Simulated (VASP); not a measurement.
# Nb (Fm-3m) in VASP: notebook, part 2 of 2

VASP 6.6.1. The steps go on from the part before.

## 3. Relaxation of cell and atoms, PBE (relaxed under DFT PBE, scalar-relativistic, plane waves, PAW)

Input file INCAR:

```
SYSTEM = Nb
PREC = Accurate
ENCUT = 600
EDIFF = 1E-6
ISMEAR = 1
SIGMA = 0.15
LREAL = .FALSE.
LASPH = .TRUE.
NELM = 100
ALGO = Fast
ISIF = 3
LWAVE = .FALSE.
LCHARG = .FALSE.
GGA = PE
IBRION = 2
NSW = 80
EDIFFG = -0.001
```

Input file KPOINTS:

```
Automatic mesh
0
G
  16 16 16
  0 0 0
```

Input file POSCAR:

```
Nb
1.0
    0.0000000000      2.0853580335      2.0853580335
    2.0853580335      0.0000000000      2.0853580335
    2.0853580335      2.0853580335      0.0000000000
Nb
1
Direct
    0.0000000000      0.0000000000      0.0000000000
```

Potentials or basis: VASP PAW PBE potentials, release 64 (Nb_sv).

Run with:

```sh
cat potpaw_PBE.64/Nb_sv/POTCAR > POTCAR
mpirun -np 1 vasp_std > vasp.out
```

OUTCAR:

```text
SYSTEM = Nb
   PREC = Accurate
   ENCUT = 600
   EDIFF = 1E-6
   ISMEAR = 1
   LREAL = .FALSE.
   LASPH = .TRUE.
   NELM = 100
   ISIF = 3
   GGA = PE
   IBRION = 2
   NSW = 80
   EDIFFG = -0.001

 ion  position               nearest neighbor table
   1  0.000  0.000  0.000-

  LATTYP: Found a face centered cubic cell.
 ALAT       =     4.1707160670

  Lattice vectors:

 A1 = (   0.0000000000,   2.0853580335,   2.0853580335)
 A2 = (   2.0853580335,   0.0000000000,   2.0853580335)
 A3 = (   2.0853580335,   2.0853580335,   0.0000000000)

Analysis of symmetry for initial positions (statically):
=====================================================================
 Subroutine PRICEL returns:
 Original cell was already a primitive cell.

 Routine SETGRP: Setting up the symmetry group for a
 face centered cubic supercell.

 Subroutine GETGRP returns: Found 48 space group operations
 (whereof 48 operations were pure point group operations)
 out of a pool of 48 trial point group operations.

The static configuration has the point symmetry O_h .

Analysis of symmetry for dynamics (positions and initial velocities):
=====================================================================
 Subroutine PRICEL returns:
 Original cell was already a primitive cell.

 Routine SETGRP: Setting up the symmetry group for a
 face centered cubic supercell.

 Subroutine GETGRP returns: Found 48 space group operations
 (whereof 48 operations were pure point group operations)
 out of a pool of 48 trial point group operations.

The dynamic configuration has the point symmetry O_h .

 Subroutine INISYM returns: Found 48 space group operations
 (whereof 48 operations are pure point group operations),
 and found     1 'primitive' translations

----------------------------------------------------------------------------------------

                                     Primitive cell

  volume of cell :      18.1373

  direct lattice vectors                    reciprocal lattice vectors
     0.000000000  2.085358033  2.085358033    -0.239766981  0.239766981  0.239766981
     2.085358033  0.000000000  2.085358033     0.239766981 -0.239766981  0.239766981
     2.085358033  2.085358033  0.000000000     0.239766981  0.239766981 -0.239766981

  length of vectors
     2.949141613  2.949141613  2.949141613     0.415288593  0.415288593  0.415288593

  position of ions in fractional coordinates (direct lattice)
     0.000000000  0.000000000  0.000000000

  ion indices of the primitive-cell ions
   primitive index   ion index
                 1           1

----------------------------------------------------------------------------------------

 KPOINTS: Automatic mesh

Automatic generation of k-mesh.
 Grid dimensions read from file:
 generate k-points for:   16   16   16

 Generating k-lattice:

  Cartesian coordinates                     Fractional coordinates (reciprocal lattice)
    -0.014985436  0.014985436  0.014985436     0.062500000  0.000000000  0.000000000
     0.014985436 -0.014985436  0.014985436     0.000000000  0.062500000  0.000000000
     0.014985436  0.014985436 -0.014985436     0.000000000  0.000000000  0.062500000
[... 62 lines left out ...]
   NFREE  =      1    steps in history (QN), initial steepest desc. (CG)
   ISIF   =      3    stress and relaxation
   ISYM   =      2    0-nonsym 1-usesym 2-fastsym
   POTIM  = 0.5000    time-step for ionic-motion
   TEBEG  =    0.0;   TEEND  =   0.0 temperature during run
   PSTRESS=    0.0 pullay stress
   NELECT =      13.0000    total number of electrons
   NUPDOWN=      -1.0000    fix difference up-down
   EMIN   =  10.00;   EMAX   =-10.00  energy-range for DOS
   EFERMI =   0.00;   METHOD = LEGACY
   ISMEAR =     1;   SIGMA  =   0.15  broadening in eV -4-tet -1-fermi 0-gaus
   EFERMI_NEDOS =   21; number of points for ismear=-14 and -15
   IALGO  =     68    algorithm
   IMIX   =      4    mixing-type and parameters
     AMIX     =   0.40;   BMIX     =  1.00
     AMIX_MAG =   1.60;   BMIX_MAG =  1.00
  volume/ion in A,a.u.               =      18.14       122.40
  Fermi-wavevector in a.u.,A,eV,Ry     =   1.465093  2.768625 29.204889  2.146499
  Thomas-Fermi vector in A             =   2.580991
   LORBIT       =      0    0 simple, 1 ext, 2 COOP (PROOUT), +10 PAW based schemes
   GGA     = PE    functional components
   LHFCALC =     F    Hartree Fock is set to
   AEXX    =    0.0000 exact exchange contribution
   IVDW    =     0    specifies the selected vdW correction
   LEPSILON=     F    determine dielectric tensor
   LRPA    =     F    only Hartree local field effects (RPA)
 conjugate gradient relaxation of ions
 non-spin polarized calculation
 RMM-DIIS sequential band-by-band and
 Methfessel and Paxton  Order N= 1 SIGMA  =   0.15
  energy-cutoff  :      600.00
  volume of cell :       18.14
 maximum number of plane-waves:       620
   NGX = 11   NGY = 11   NGZ = 11

--------------------------------------- Ionic step        1  -------------------------------------------

 number of electron      13.0000000 magnetization

 Free energy of the ion-electron system (eV)
  ---------------------------------------------------
  ext. energy  EPLUGINS =         0.00000000
  ---------------------------------------------------
  free energy    TOTEN  =        -9.88220956 eV

  energy without entropy =       -9.88119283  energy(sigma->0) =       -9.88187065

------------------------ aborting loop because EDIFF is reached ----------------------------------------

  FORCE on cell =-STRESS in cart. coord.  units (eV):
  Direction    XX          YY          ZZ          XY          YZ          ZX
  --------------------------------------------------------------------------------------
  -------------------------------------------------------------------------------------
  Total        0.6436047      0.6436047      0.6436047      0.0000000     -0.0000000      0.0000000
  in kB       56.8535880     56.8535880     56.8535880      0.0000000     -0.0000000      0.0000000
  external PRESSURE =      56.8535880 kB  Pullay stress =       0.0000000 kB
[... 86 lines left out ...]
  FREE ENERGIE OF THE ION-ELECTRON SYSTEM (eV)
  ---------------------------------------------------
  free  energy   TOTEN  =        -9.8924213636 eV

  energy  without entropy=       -9.8917282411  energy(sigma->0) =       -9.89219032

[... ionic steps 4 to 16 ...]

--------------------------------------- Ionic step       17  -------------------------------------------

 number of electron      13.0000001 magnetization

------------------------ aborting loop because EDIFF is reached ----------------------------------------
[... 65 lines left out ...]
--------------------------------------- Ionic step       19  -------------------------------------------

 number of electron      13.0000001 magnetization

 Free energy of the ion-electron system (eV)
  ---------------------------------------------------
  ext. energy  EPLUGINS =         0.00000000
  ---------------------------------------------------
  free energy    TOTEN  =        -9.89242600 eV

  energy without entropy =       -9.89172966  energy(sigma->0) =       -9.89219388

 E-fermi :  10.9793     XC(G=0): -12.3010

 val. band max:       10.9759191551   @ k =   0.0625   0.0000   0.0000
 cond. band min:      10.9823725648   @ k =  -0.4375   0.3750   0.1250
 fundamental gap:      0.0064534097
 Fermi energy:        10.9792807072

 k-point     1 :       0.0000    0.0000    0.0000
  band No.  band energies     occupation
      1     -43.8069      2.00000
      2     -19.1911      2.00000
      3     -19.1911      2.00000
      4     -19.1911      2.00000
      5       4.7579      2.00000
      6      11.0902      0.05420
      7      11.0902      0.05420
      8      11.0902      0.05420
      9      13.6893     -0.00000
     10      13.6893     -0.00000
[... 287 lines left out ...]
 k-point    24 :      -0.0625    0.0625    0.0000
  band No.  band energies     occupation
      1     -43.7879      2.00000
      2     -19.3073      2.00000
      3     -19.2247      2.00000
      4     -19.1988      2.00000
      5       5.1407      2.00000
      6      10.7838      2.06922
      7      11.2529     -0.02704
      8      11.2930     -0.01176
      9      13.3969     -0.00000
     10      13.6917     -0.00000

 [... further k-points ...]

------------------------ aborting loop because EDIFF is reached ----------------------------------------

  FORCE on cell =-STRESS in cart. coord.  units (eV):
  Direction    XX          YY          ZZ          XY          YZ          ZX
  --------------------------------------------------------------------------------------
  -------------------------------------------------------------------------------------
  Total       -0.0000213     -0.0000213     -0.0000213      0.0000000      0.0000000     -0.0000000
  in kB       -0.0018202     -0.0018202     -0.0018202      0.0000000      0.0000000     -0.0000000
  external PRESSURE =      -0.0018202 kB  Pullay stress =       0.0000000 kB
[... 16 lines left out ...]
  FREE ENERGIE OF THE ION-ELECTRON SYSTEM (eV)
  ---------------------------------------------------
  free  energy   TOTEN  =        -9.8924259974 eV

  energy  without entropy=       -9.8917296569  energy(sigma->0) =       -9.89219388

 reached required accuracy - stopping structural energy minimisation
```

OSZICAR:

```text
N       E                     dE             d eps       ncg     rms          rms(c)
DAV:   1     0.130498665819E+03    0.13050E+03   -0.81524E+03  2908   0.144E+03
DAV:   2    -0.407332390671E+01   -0.13457E+03   -0.13170E+03  3054   0.477E+02
DAV:   3    -0.992156883984E+01   -0.58482E+01   -0.55675E+01  4318   0.835E+01
DAV:   4    -0.102984993073E+02   -0.37693E+00   -0.37300E+00  4064   0.189E+01
[... 148 lines left out ...]
DAV:   1    -0.989245586814E+01   -0.29329E-04   -0.97375E-04  3332   0.512E-01    0.411E-02
RMM:   2    -0.989242659673E+01    0.29271E-04   -0.55179E-05  3048   0.124E-01    0.148E-02
RMM:   3    -0.989242538278E+01    0.12139E-05   -0.80767E-05  3641   0.903E-02    0.924E-03
RMM:   4    -0.989242548763E+01   -0.10485E-06   -0.10947E-05  3139   0.383E-02    0.320E-03
RMM:   5    -0.989242599740E+01   -0.50977E-06   -0.58011E-06  2403   0.172E-02
  19 F= -.98924260E+01 E0= -.98921939E+01  d E =-.398271E-05
```

CONTCAR:

```text
Nb
   1.00000000000000
     0.0000000000000000    2.1080796582955736    2.1080796582955736
     2.1080796582955736    0.0000000000000000    2.1080796582955736
     2.1080796582955736    2.1080796582955736   -0.0000000000000000
  Nb
     1
Direct
     0.0000000000000000    0.0000000000000000    0.0000000000000000

  0.00000000E+00  0.00000000E+00  0.00000000E+00
```

Run time: 3.5 min. Hardware: 1 thread of Intel Xeon Platinum 8488C (Sapphire Rapids), shared host; peak memory 0.17 GiB.

What came out:

```yaml
Free_energy: -9.8924 eV
Relaxed_volume: 18.74 Å³/atom
Relaxed_cell: a = 2.981 Å, b = 2.981 Å, c = 2.981 Å, α = 60.00°, β = 60.00°, γ = 60.00°
Space_group_after_relaxing_to_0.05_Å: Fm-3m (No. 225)
Energy_gained_by_relaxing: 10.2 meV/atom
Ionic_steps: 19
Pressure_after_relaxing: 0.0 GPa
Band_gap_on_the_k_mesh: none (metal or under the smearing width)
```

Step by step:
```tsv
step	energy change (eV)	largest force (eV/Å)	pressure (GPa)	volume (Å³)
1	0.0000	0.0000	5.69	18.14
2	0.0229	0.0000	-8.80	19.88
3	-0.0102	0.0000	-0.11	18.74
4	-0.0102	0.0000	-0.01	18.73
5	-0.0102	0.0000	0.07	18.72
6	-0.0102	0.0000	0.13	18.72
7	-0.0102	0.0000	0.16	18.72
8	-0.0102	0.0000	0.12	18.72
9	-0.0102	0.0000	0.12	18.72
10	-0.0102	0.0000	0.12	18.72
11	-0.0102	0.0000	0.12	18.72
12	-0.0102	0.0000	0.12	18.72
13	-0.0102	0.0000	0.12	18.72
14	-0.0102	0.0000	0.12	18.72
15	-0.0102	0.0000	0.14	18.72
16	-0.0102	0.0000	0.15	18.72
17	-0.0102	0.0000	0.09	18.72
18	-0.0102	0.0000	0.08	18.73
19	-0.0102	0.0000	0.00	18.74
```

Final structure:
```cif
data_structure
_symmetry_space_group_name_H-M 'P 1'
_symmetry_Int_Tables_number 1
_cell_length_a 2.9813
_cell_length_b 2.9813
_cell_length_c 2.9813
_cell_angle_alpha 60.000
_cell_angle_beta 60.000
_cell_angle_gamma 60.000
_cell_volume 18.74
loop_
_atom_site_label
_atom_site_type_symbol
_atom_site_fract_x
_atom_site_fract_y
_atom_site_fract_z
_atom_site_occupancy
Nb1 Nb 0.00000 0.00000 0.00000 1
```

PBE usually gives volumes a little too large and moduli too small. Zero-point motion and thermal expansion aren't in these numbers.
